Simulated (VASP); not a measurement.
# TiPd (P4/mmm) in VASP: further runs, part 2 of 2

VASP 6.6.1. Earlier steps stand in the parts before.

## (5) Single point, PBEsol (strain -0.0100 x Voigt [0, 0, 1, 0, 0, 0])

File INCAR:

```
SYSTEM = TiPd
PREC = Accurate
ENCUT = 520
EDIFF = 1E-6
ISMEAR = 0
SIGMA = 0.15
LREAL = .False.
LASPH = .True.
NELM = 80
ALGO = Fast
ISIF = 2
LWAVE = .False.
LCHARG = .True.
GGA = PS
LELF = .True.
LVHAR = .True.
NBANDS = 18
```

File KPOINTS:

```
regular mesh
0
Gamma
  16 16 16
  0 0 0
```

File POSCAR:

```
TiPd
1.0
    3.1800000000      0.0000000000      0.0000000000
    0.0000000000      3.1800000000      0.0000000000
    0.0000000000      0.0000000000      3.1482000000
Ti Pd
1 1
Direct
    0.5000000000      0.5000000000      0.5000000000
    0.0000000000      0.0000000000      0.0000000000
```

Potentials or basis: VASP PAW PBE potentials, release 64 (Ti_sv, Pd).

On the command line:

```bash
$ cat potpaw_PBE.64/Ti_sv/POTCAR potpaw_PBE.64/Pd/POTCAR > POTCAR
$ mpirun -np 1 vasp_std > vasp.out
```

OUTCAR:

```text
SYSTEM = TiPd
   PREC = Accurate
   ENCUT = 520
   EDIFF = 1E-6
   ISMEAR = 0
   LREAL = .False.
   LASPH = .True.
   NELM = 80
   ISIF = 2
   GGA = PS

 ion  position               nearest neighbor table
   1  0.500  0.500  0.500-   2 2.74   2 2.74   2 2.74   2 2.74   2 2.74   2 2.74   2 2.74   2 2.74

   2  0.000  0.000  0.000-   1 2.74   1 2.74   1 2.74   1 2.74   1 2.74   1 2.74   1 2.74   1 2.74

  LATTYP: Found a simple tetragonal cell.
 ALAT       =     3.1800000000
 C/A-ratio  =     0.9900000000

  Lattice vectors:

 A1 = (   3.1800000000,   0.0000000000,   0.0000000000)
 A2 = (   0.0000000000,   3.1800000000,   0.0000000000)
 A3 = (   0.0000000000,   0.0000000000,   3.1482000000)

Analysis of symmetry for initial positions (statically):
=====================================================================
 Subroutine PRICEL returns:
 Original cell was already a primitive cell.

 Routine SETGRP: Setting up the symmetry group for a
 simple tetragonal supercell.

 Subroutine GETGRP returns: Found 16 space group operations
 (whereof 16 operations were pure point group operations)
 out of a pool of 16 trial point group operations.

The static configuration has the point symmetry D_4h.
[... 162 lines left out ...]

 E-fermi :   9.6285     XC(G=0): -12.5012

 val. band max:        9.6258894114   @ k =   0.1250   0.1250   0.3125
 cond. band min:       9.6313544719   @ k =   0.5000   0.1250   0.1875
 fundamental gap:      0.0054650605
 Fermi energy:         9.6285226881

 k-point     1 :       0.0000    0.0000    0.0000
  band No.  band energies     occupation
      1     -47.6764      2.00000
      2     -23.9297      2.00000
      3     -23.9297      2.00000
      4     -23.9135      2.00000
      5       2.2535      2.00000
      6       4.4711      2.00000
[... 481 lines left out ...]
      5       4.8204      2.00000
      6       5.4706      2.00000
[... 10 lines left out ...]
     17      21.5900      0.00000
     18      22.4151      0.00000

 [... further k-points ...]

------------------------ aborting loop because EDIFF is reached ----------------------------------------

  FORCE on cell =-STRESS in cart. coord.  units (eV):
  Direction    XX          YY          ZZ          XY          YZ          ZX
  --------------------------------------------------------------------------------------
  -------------------------------------------------------------------------------------
  Total       -1.0824070     -1.0824070     -1.1742785      0.0000000      0.0000000      0.0000000
  in kB      -54.4734196    -54.4734196    -59.0969599      0.0000000      0.0000000      0.0000000
  external PRESSURE =     -56.0145997 kB  Pullay stress =       0.0000000 kB

 VOLUME and BASIS-vectors are now :
 -----------------------------------------------------------------------------
  energy-cutoff  :      520.00
  volume of cell :       31.84
      direct lattice vectors                 reciprocal lattice vectors
     3.180000000  0.000000000  0.000000000     0.314465409  0.000000000  0.000000000
     0.000000000  3.180000000  0.000000000     0.000000000  0.314465409  0.000000000
     0.000000000  0.000000000  3.148200000     0.000000000  0.000000000  0.317641827

 POSITION                                       TOTAL-FORCE (eV/Angst)
 -----------------------------------------------------------------------------------
      1.59000      1.59000      1.57410         0.000000      0.000000      0.000000
      0.00000      0.00000      0.00000         0.000000      0.000000      0.000000
 -----------------------------------------------------------------------------------
    total drift:                                0.000000      0.000000     -0.000000

  FREE ENERGIE OF THE ION-ELECTRON SYSTEM (eV)
  ---------------------------------------------------
  free  energy   TOTEN  =       -15.2526125123 eV

  energy  without entropy=      -15.2164398037  energy(sigma->0) =      -15.23452616
```

stdout:

```text
POSCAR found type information on POSCAR TiPd
 POSCAR found :  2 types and       2 ions
 scaLAPACK will be used
 -----------------------------------------------------------------------------
|                                                                             |
|                                                                             |
[... 26 lines left out ...]
WARNING in EDDRMM: call to ZHEGV failed, returncode =   8  4      9
WARNING in EDDRMM: call to ZHEGV failed, returncode =   6  3     15
WARNING in EDDRMM: call to ZHEGV failed, returncode =   8  4     17
WARNING in EDDRMM: call to ZHEGV failed, returncode =   8  4      9
WARNING in EDDRMM: call to ZHEGV failed, returncode =   6  3      6
WARNING in EDDRMM: call to ZHEGV failed, returncode =   8  4     12
WARNING in EDDRMM: call to ZHEGV failed, returncode =   6  3      6
WARNING in EDDRMM: call to ZHEGV failed, returncode =   6  3      6
```

It took 4.3 min on 1 thread of Intel Xeon Platinum 8259CL at 2.50GHz (Skylake/Cascade Lake), shared host; peak memory 0.34 GiB.

What came out:

```
Free energy            : -15.2526 eV
Pressure               : -5.6 GPa
Band gap on the k mesh : zero (bands 11 and 12 overlap by 2.16 eV)
```

Caveat: the cell differs from its parent crystal (strain -0.0100 x Voigt [0, 0, 1, 0, 0, 0]); the cell stands under tension; the PAW data sets were made with another functional, which shifts forces and pressure a little.

## (6) Summary

| cell | further INCAR settings | gap on the mesh (eV) | pressure (GPa) |
| --- | --- | --- | --- |
| a = 3.180, b = 3.180, c = 3.053 Å, 2 atoms | ALGO = Fast; EDIFF = 1e-07; NBANDS = 18 | none | -0.9 |
| a = 3.180, b = 3.180, c = 3.085 Å, 2 atoms | ALGO = Fast; EDIFF = 1e-06; NBANDS = 18 | none | -2.6 |
| a = 3.180, b = 3.180, c = 3.116 Å, 2 atoms | ALGO = Fast; EDIFF = 1e-07; NBANDS = 18 | none | -4.1 |
| a = 3.180, b = 3.180, c = 3.148 Å, 2 atoms | ALGO = Fast; EDIFF = 1e-06; NBANDS = 18 | none | -5.6 |

Alike in all rows: task single point; level PBEsol; potentials or basis VASP PAW PBE potentials, release 64 (Ti_sv, Pd); no spin polarisation; k mesh 16 × 16 × 16; cutoff (eV) 520; smearing gaussian 0.15 eV.

Caveats: the PAW data sets were made with another functional, which shifts forces and pressure a little; the cell stands under tension (at least some runs).

Total energies depend on the potentials used, so only differences within one code and one set of settings carry meaning.
